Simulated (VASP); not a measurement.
# HgPt (P4/mmm) in VASP: a series of runs

Runs on HgPt. Level: PBEsol. Tasks: single point.

Everything below comes from runs of VASP 6.6.1. Logs are shortened: lines on timing, memory, paths and dates and some standing lists are left out, and cuts for length are marked.

## 1. The cell of the first run

The structure is tetragonal, space group P4/mmm (No. 123). The conventional cell has a = 3.060 Å, b = 3.060 Å, c = 3.710 Å, α = 90.00°, β = 90.00°, γ = 90.00°. Within 3.8 Å of Hg (site symmetry 4/mmm) lie 8 Pt at 2.85 Å and 6 Hg at 3.06 to 3.71 Å. Pt (site symmetry 4/mmm) has 8 Hg at 2.85 Å and 6 Pt at 3.06 to 3.71 Å within 3.8 Å.

## 2. Single point, PBEsol (strain +0.030 along x and y, -0.030 along z)

Contents of INCAR:

```
ALGO     = Fast           # electronic algorithm
EDIFF    = 1E-6           # SCF threshold, eV
ENCUT    = 520            # plane-wave cutoff, eV
GGA      = PS             # functional
ISIF     = 2              # what is computed and relaxed
ISMEAR   = 0              # smearing method
LASPH    = True           # aspherical terms in the spheres
LCHARG   = False          # write CHGCAR
LREAL    = False          # projectors in reciprocal space
LWAVE    = False          # write WAVECAR
NBANDS   = 18             # bands
NELM     = 60             # most SCF steps
PREC     = Accurate       # precision mode
SIGMA    = 0.15           # smearing width, eV
```

Contents of KPOINTS:

```
k-points
0
Gamma
  16 16 12
```

Contents of POSCAR:

```
HgPt
1.0
    3.0601300000      0.0000000000      0.0000000000
    0.0000000000      3.0601300000      0.0000000000
    0.0000000000      0.0000000000      3.7102500000
Hg Pt
1 1
Direct
    0.0000000000      0.0000000000      0.0000000000
    0.5000000000      0.5000000000      0.5000000000
```

Potentials or basis: VASP PAW PBE potentials, release 64 (Hg, Pt).

On the command line:

```
$ cat potpaw_PBE.64/Hg/POTCAR potpaw_PBE.64/Pt/POTCAR > POTCAR
$ mpirun -np 1 vasp_std > vasp.out
```

OUTCAR:

```text
EDIFF = 1E-6
   ENCUT = 520
   GGA = PS
   ISIF = 2
   ISMEAR = 0
   LASPH = True
   LREAL = False
   NELM = 60
   PREC = Accurate

 ion  position               nearest neighbor table
   1  0.000  0.000  0.000-   2 2.85   2 2.85   2 2.85   2 2.85   2 2.85   2 2.85   2 2.85   2 2.85

   2  0.500  0.500  0.500-   1 2.85   1 2.85   1 2.85   1 2.85   1 2.85   1 2.85   1 2.85   1 2.85

  LATTYP: Found a simple tetragonal cell.
 ALAT       =     3.0601300000
 C/A-ratio  =     1.2124484908

  Lattice vectors:

 A1 = (   3.0601300000,   0.0000000000,   0.0000000000)
 A2 = (   0.0000000000,   3.0601300000,   0.0000000000)
 A3 = (   0.0000000000,   0.0000000000,   3.7102500000)

Analysis of symmetry for initial positions (statically):
=====================================================================
 Subroutine PRICEL returns:
 Original cell was already a primitive cell.

 Routine SETGRP: Setting up the symmetry group for a
 simple tetragonal supercell.

 Subroutine GETGRP returns: Found 16 space group operations
 (whereof 16 operations were pure point group operations)
 out of a pool of 16 trial point group operations.

The static configuration has the point symmetry D_4h.

Analysis of symmetry for dynamics (positions and initial velocities):
=====================================================================
 Subroutine PRICEL returns:
 Original cell was already a primitive cell.

 Routine SETGRP: Setting up the symmetry group for a
 simple tetragonal supercell.

 Subroutine GETGRP returns: Found 16 space group operations
 (whereof 16 operations were pure point group operations)
 out of a pool of 16 trial point group operations.

The dynamic configuration has the point symmetry D_4h.

 Subroutine INISYM returns: Found 16 space group operations
 (whereof 16 operations are pure point group operations),
 and found     1 'primitive' translations

----------------------------------------------------------------------------------------

                                     Primitive cell

  volume of cell :      34.7442

  direct lattice vectors                    reciprocal lattice vectors
     3.060130000  0.000000000  0.000000000     0.326783503  0.000000000  0.000000000
     0.000000000  3.060130000  0.000000000     0.000000000  0.326783503  0.000000000
     0.000000000  0.000000000  3.710250000     0.000000000  0.000000000  0.269523617

  length of vectors
     3.060130000  3.060130000  3.710250000     0.326783503  0.326783503  0.269523617

  position of ions in fractional coordinates (direct lattice)
     0.000000000  0.000000000  0.000000000
     0.500000000  0.500000000  0.500000000

  ion indices of the primitive-cell ions
   primitive index   ion index
                 1           1
                 2           2

----------------------------------------------------------------------------------------

 KPOINTS: k-points

Automatic generation of k-mesh.
 Grid dimensions read from file:
 generate k-points for:   16   16   12

 Generating k-lattice:

  Cartesian coordinates                     Fractional coordinates (reciprocal lattice)
     0.020423969  0.000000000  0.000000000     0.062500000  0.000000000  0.000000000
     0.000000000  0.020423969  0.000000000     0.000000000  0.062500000  0.000000000
     0.000000000  0.000000000  0.022460301     0.000000000  0.000000000  0.083333333

  Length of vectors
     0.020423969  0.020423969  0.022460301

  Shift w.r.t. Gamma in fractional coordinates (k-lattice)
     0.000000000  0.000000000  0.000000000

 Subroutine IBZKPT returns following result:
 ===========================================

 Found    315 irreducible k-points:

 Following reciprocal coordinates:
            Coordinates               Weight
  0.000000  0.000000  0.000000      1.000000
  0.062500  0.000000  0.000000      4.000000
  0.125000  0.000000  0.000000      4.000000
  0.187500  0.000000  0.000000      4.000000
  0.250000  0.000000  0.000000      4.000000
  0.312500  0.000000  0.000000      4.000000
[... 16 lines left out ...]
  0.437500  0.125000  0.000000      8.000000
  0.500000  0.125000  0.000000      4.000000
 [... further k-points ...]
   k-points           NKPTS =    315   k-points in BZ     NKDIM =    315   number of bands    NBANDS=     18
   number of dos      NEDOS =    301   number of ions     NIONS =      2
   total plane-waves  NPLWV =  16128
   dimension x,y,z NGX =    24 NGY =   24 NGZ =   28
   dimension x,y,z NGXF=    48 NGYF=   48 NGZF=   56
   ions per type =               1   1
   NGX,Y,Z   is equivalent  to a cutoff of  13.04, 13.04, 12.55 a.u.
   NGXF,Y,Z  is equivalent  to a cutoff of  26.08, 26.08, 25.09 a.u.
 SYSTEM =  unknown system
   PREC   = accura    normal or accurate (medium, high low for compatibility)
   ISTART =      0    job   : 0-new  1-cont  2-samecut
   ICHARG =      2    charge: 1-file 2-atom 10-const
   ISPIN  =      1    spin polarized calculation?
   LNONCOLLINEAR =      F non collinear calculations
   LSORBIT =      F    spin-orbit coupling
   LASPH  =      T    aspherical Exc in radial PAW
   ENCUT  =  520.0 eV  38.22 Ry    6.18 a.u.   5.69  5.69  6.90*2*pi/ulx,y,z
   NELM   =     60;   NELMIN=  2; NELMDL= -5     # of ELM steps
   EDIFF  = 0.1E-05   stopping-criterion for ELM
   LREAL  =      F    real-space projection
   EDIFFG = 0.1E-04   stopping-criterion for IOM
   NSW    =      0    number of steps for IOM
   IBRION =     -1    ionic relax: 0-MD 1-quasi-New 2-CG
   NFREE  =      0    steps in history (QN), initial steepest desc. (CG)
   ISIF   =      2    stress and relaxation
   ISYM   =      2    0-nonsym 1-usesym 2-fastsym
   POTIM  = 0.5000    time-step for ionic-motion
   TEBEG  =    0.0;   TEEND  =   0.0 temperature during run
   PSTRESS=    0.0 pullay stress
   NELECT =      22.0000    total number of electrons
   NUPDOWN=      -1.0000    fix difference up-down
   EMIN   =  10.00;   EMAX   =-10.00  energy-range for DOS
   EFERMI =   0.00;   METHOD = LEGACY
   ISMEAR =     0;   SIGMA  =   0.15  broadening in eV -4-tet -1-fermi 0-gaus
   EFERMI_NEDOS =   21; number of points for ismear=-14 and -15
   IALGO  =     68    algorithm
   IMIX   =      4    mixing-type and parameters
     AMIX     =   0.40;   BMIX     =  1.00
     AMIX_MAG =   1.60;   BMIX_MAG =  1.00
  volume/ion in A,a.u.               =      17.37       117.23
  Fermi-wavevector in a.u.,A,eV,Ry     =   1.405793  2.656564 26.888572  1.976254
  Thomas-Fermi vector in A             =   2.528218
   LORBIT       =      0    0 simple, 1 ext, 2 COOP (PROOUT), +10 PAW based schemes
   GGA     = PS    functional components
   LHFCALC =     F    Hartree Fock is set to
   AEXX    =    0.0000 exact exchange contribution
   IVDW    =     0    specifies the selected vdW correction
   LEPSILON=     F    determine dielectric tensor
   LRPA    =     F    only Hartree local field effects (RPA)
 non-spin polarized calculation
 RMM-DIIS sequential band-by-band and
 Gauss-broadening in eV      SIGMA  =   0.15
  energy-cutoff  :      520.00
  volume of cell :       34.74
 maximum number of plane-waves:       952
 NGX is ok and might be reduce to    24
   NGX = 11   NGY = 11   NGZ = 13

 number of electron      22.0000004 magnetization

 Free energy of the ion-electron system (eV)
  ---------------------------------------------------
  ext. energy  EPLUGINS =         0.00000000
  ---------------------------------------------------
  free energy    TOTEN  =        -7.51539813 eV

  energy without entropy =       -7.50938120  energy(sigma->0) =       -7.51238967

 E-fermi :   7.0112     XC(G=0): -12.7819

 val. band max:        6.9969088760   @ k =   0.5000   0.4375   0.0833
 cond. band min:       7.0148437953   @ k =   0.3125   0.2500   0.5000
 fundamental gap:      0.0179349193
 Fermi energy:         7.0112349671

 k-point     1 :       0.0000    0.0000    0.0000
  band No.  band energies     occupation
      1      -3.4687      2.00000
      2      -1.5773      2.00000
      3      -1.4339      2.00000
      4      -0.0682      2.00000
      5      -0.0682      2.00000
      6       0.4528      2.00000
[... 10 lines left out ...]
     17      21.9459      0.00000
     18      23.8766      0.00000

 k-point     2 :       0.0625    0.0000    0.0000
  band No.  band energies     occupation
      1      -3.3874      2.00000
      2      -1.5422      2.00000
      3      -1.3989      2.00000
      4      -0.0904      2.00000
      5      -0.0546      2.00000
      6       0.4310      2.00000
[... 10 lines left out ...]
     17      22.1560      0.00000
     18      23.9183      0.00000

 k-point     3 :       0.1250    0.0000    0.0000
  band No.  band energies     occupation
      1      -3.1482      2.00000
      2      -1.4535      2.00000
      3      -1.2825      2.00000
      4      -0.1530      2.00000
      5      -0.0153      2.00000
      6       0.3694      2.00000
[... 10 lines left out ...]
     17      22.3416      0.00000
     18      23.6150      0.00000

 k-point     4 :       0.1875    0.0000    0.0000
  band No.  band energies     occupation
      1      -2.7678      2.00000
      2      -1.3356      2.00000
      3      -1.0747      2.00000
      4      -0.2449      2.00000
      5       0.0451      2.00000
      6       0.2788      2.00000
[... 10 lines left out ...]
     17      22.4632      0.00000
     18      23.2549      0.00000

 k-point     5 :       0.2500    0.0000    0.0000
  band No.  band energies     occupation
      1      -2.2846      2.00000
      2      -1.1894      2.00000
      3      -0.7874      2.00000
      4      -0.3511      2.00000
      5       0.1186      2.00000
      6       0.1742      2.00000
[... 10 lines left out ...]
     17      22.3996      0.00000
     18      22.9337      0.00000

 k-point     6 :       0.3125    0.0000    0.0000
  band No.  band energies     occupation
      1      -1.7866      2.00000
      2      -1.0018      2.00000
      3      -0.4547      2.00000
      4      -0.4190      2.00000
      5       0.0718      2.00000
      6       0.1951      2.00000
[... 10 lines left out ...]
     17      21.6634      0.00000
     18      22.5223      0.00000

 k-point     7 :       0.3750    0.0000    0.0000
  band No.  band energies     occupation
      1      -1.4209      2.00000
      2      -0.7698      2.00000
      3      -0.5407      2.00000
      4      -0.0132      2.00000
      5       0.0727      2.00000
      6       0.2625      2.00000
[... 10 lines left out ...]
     17      20.4969      0.00000
     18      22.0468      0.00000

 k-point     8 :       0.4375    0.0000    0.0000
  band No.  band energies     occupation
      1      -1.2410      2.00000
      2      -0.5973      2.00000
      3      -0.5764      2.00000
      4      -0.0691      2.00000
      5       0.3089      2.00000
      6       0.6566      2.00000
[... 10 lines left out ...]
     17      20.8421      0.00000
     18      21.7032      0.00000
[... 229 lines left out ...]
     17      22.9132      0.00000
     18      23.9014      0.00000

 k-point    20 :       0.2500    0.1250    0.0000
  band No.  band energies     occupation
      1      -2.0124      2.00000
      2      -1.0336      2.00000
      3      -0.7553      2.00000
      4      -0.4340      2.00000
      5       0.0099      2.00000
      6       0.1184      2.00000
[... 10 lines left out ...]
     17      22.7209      0.00000
     18      23.2871      0.00000

 k-point    21 :       0.3125    0.1250    0.0000
  band No.  band energies     occupation
      1      -1.5487      2.00000
      2      -0.9034      2.00000
      3      -0.5388      2.00000
      4      -0.5120      2.00000
      5       0.0123      2.00000
      6       0.1889      2.00000
[... 10 lines left out ...]
     17      21.7375      0.00000
     18      22.1857      0.00000

 k-point    22 :       0.3750    0.1250    0.0000
  band No.  band energies     occupation
      1      -1.1821      2.00000
      2      -0.7718      2.00000
      3      -0.6259      2.00000
      4      -0.4574      2.00000
      5       0.0097      2.00000
      6       0.6102      2.00000
[... 10 lines left out ...]
     17      20.4762      0.00000
     18      21.2886      0.00000

 k-point    23 :       0.4375    0.1250    0.0000
  band No.  band energies     occupation
      1      -0.9587      2.00000
      2      -0.6832      2.00000
      3      -0.6605      2.00000
      4      -0.5147      2.00000
      5       0.0053      2.00000
      6       1.2516      2.00000
[... 10 lines left out ...]
     17      19.1365      0.00000
     18      20.6218      0.00000

 k-point    24 :       0.5000    0.1250    0.0000
  band No.  band energies     occupation
      1      -0.8790      2.00000
      2      -0.7031      2.00000
      3      -0.5847      2.00000
      4      -0.5845      2.00000
      5       0.0032      2.00000
      6       1.6614      2.00000
[... 10 lines left out ...]
     17      18.8519      0.00000
     18      20.3091      0.00000

 [... further k-points ...]

------------------------ aborting loop because EDIFF is reached ----------------------------------------

  FORCE on cell =-STRESS in cart. coord.  units (eV):
  Direction    XX          YY          ZZ          XY          YZ          ZX
  --------------------------------------------------------------------------------------
  -------------------------------------------------------------------------------------
  Total       -0.4702065     -0.4702065      0.3853982      0.0000000     -0.0000000      0.0000000
  in kB      -21.6828472    -21.6828472     17.7720440      0.0000000     -0.0000000      0.0000000
  external PRESSURE =      -8.5312168 kB  Pullay stress =       0.0000000 kB

 VOLUME and BASIS-vectors are now :
 -----------------------------------------------------------------------------
  energy-cutoff  :      520.00
  volume of cell :       34.74
      direct lattice vectors                 reciprocal lattice vectors
     3.060130000  0.000000000  0.000000000     0.326783503  0.000000000  0.000000000
     0.000000000  3.060130000  0.000000000     0.000000000  0.326783503  0.000000000
     0.000000000  0.000000000  3.710250000     0.000000000  0.000000000  0.269523617

 POSITION                                       TOTAL-FORCE (eV/Angst)
 -----------------------------------------------------------------------------------
      0.00000      0.00000      0.00000         0.000000      0.000000      0.000000
      1.53007      1.53007      1.85512         0.000000      0.000000      0.000000
 -----------------------------------------------------------------------------------
    total drift:                                0.000000      0.000000     -0.000000

  FREE ENERGIE OF THE ION-ELECTRON SYSTEM (eV)
  ---------------------------------------------------
  free  energy   TOTEN  =        -7.5153981324 eV

  energy  without entropy=       -7.5093812033  energy(sigma->0) =       -7.51238967
```

Run time: 43 s. Hardware: 1 thread of Intel Xeon 6975P-C (Granite Rapids), shared host; peak memory 0.3 GiB.

Results:

```
Free energy            : -7.5154 eV
Pressure               : -0.9 GPa
Band gap on the k mesh : zero (bands 11 and 12 overlap by 3.81 eV)
```

Stress tensor (GPa, compression positive):
```
-2.17  0.00  0.00
 0.00 -2.17  0.00
 0.00  0.00  1.78
```

Levels at points of the mesh, in eV from the Fermi level:
```csv
k point,band 8,band 9,band 10,band 11,band 12,band 13,band 14,band 15
"(0.00, 0.00, 0.00)",-2.89,-1.29,-1.29,-1.14,2.32,7.22,7.55,7.55
"(0.50, 0.00, 0.00)",-3.79,-3.77,-2.57,-1.85,0.32,9.34,10.40,10.57
"(0.50, 0.50, 0.00)",-1.52,-1.52,-0.50,-0.50,-0.42,3.61,4.43,9.71
"(0.00, 0.00, 0.50)",-4.26,-2.43,-2.43,-1.99,-1.36,13.17,13.17,13.36
"(0.50, 0.00, 0.50)",-1.78,-1.58,-1.31,-1.27,-1.14,2.62,2.77,13.00
"(0.50, 0.50, 0.50)",-4.48,-1.53,-0.41,1.14,4.35,5.77,5.77,6.17
```

Caveat: the cell differs from its parent crystal (strain +0.030 along x and y, -0.030 along z); the PAW data sets were made with another functional, which shifts forces and pressure a little; spin-orbit coupling is left out, which moves the levels of the heavy elements.

## 3. Single point, PBEsol (strain +0.015 along x and y, +0.000 along z)

Contents of INCAR:

```
PREC     = Accurate       # precision mode
ENCUT    = 520            # plane-wave cutoff, eV
EDIFF    = 1E-6           # SCF threshold, eV
ISMEAR   = 0              # smearing method
SIGMA    = 0.15           # smearing width, eV
LREAL    = F              # projectors in reciprocal space
LASPH    = T              # aspherical terms in the spheres
NELM     = 60             # most SCF steps
ALGO     = Fast           # electronic algorithm
ISIF     = 2              # what is computed and relaxed
LWAVE    = F              # write WAVECAR
LCHARG   = T              # write CHGCAR
GGA      = PS             # functional
LELF     = T              # ELF
LVHAR    = T            
NBANDS   = 18             # bands
```

Contents of KPOINTS:

```
regular mesh
0
Gamma
  16 16 12
```

Contents of POSCAR:

```
HgPt
1.0
    3.0155650000      0.0000000000      0.0000000000
    0.0000000000      3.0155650000      0.0000000000
    0.0000000000      0.0000000000      3.8250000000
Hg Pt
1 1
Direct
    0.0000000000      0.0000000000      0.0000000000
    0.5000000000      0.5000000000      0.5000000000
```

Potentials or basis: VASP PAW PBE potentials, release 64 (Hg, Pt).

On the command line:

```
$ cat potpaw_PBE.64/Hg/POTCAR potpaw_PBE.64/Pt/POTCAR > POTCAR
$ mpirun -np 1 vasp_std > vasp.out
```

It took 45 s on 1 thread of Intel Xeon 6975P-C (Granite Rapids), shared host; peak memory 0.3 GiB.

The run converged. Its results:

- Free energy: -7.5340 eV
- Pressure: -1.2 GPa
- Band gap on the k mesh: zero (bands 11 and 12 overlap by 3.84 eV)

Stress tensor (GPa, compression positive):
```
-1.77  0.00  0.00
 0.00 -1.77  0.00
 0.00  0.00 -0.04
```

Levels at points of the mesh, in eV from the Fermi level:
```
           k point  band 7  band 8  band 9  band 10  band 11  band 12  band 13  band 14  band 15  band 16
(0.00, 0.00, 0.00)   -3.76   -2.92   -1.20    -1.20    -0.95     1.75     6.65     8.10     8.10    14.69
(0.50, 0.00, 0.00)   -3.85   -3.73   -3.62    -2.38    -1.72     0.63     8.79     9.85    10.14    10.63
(0.50, 0.50, 0.00)   -1.52   -1.52   -1.51    -0.22    -0.22    -0.15     3.78     4.88     9.37    10.15
(0.00, 0.00, 0.50)   -6.09   -4.25   -2.23    -2.23    -2.20    -1.13    13.32    13.32    13.82    13.91
(0.50, 0.00, 0.50)   -3.38   -1.80   -1.54    -1.21    -1.19    -1.08     2.54     2.90    13.30    13.58
(0.50, 0.50, 0.50)   -4.36   -4.36   -1.59    -0.14     1.44     4.77     5.82     5.82     6.00     6.00
```

Caveat: the cell differs from its parent crystal (strain +0.015 along x and y, +0.000 along z); the PAW data sets were made with another functional, which shifts forces and pressure a little; spin-orbit coupling is left out, which moves the levels of the heavy elements.

[end of part 1 of 2]

The gap in the log of VASP goes by the Fermi energy; the results here count the filled bands.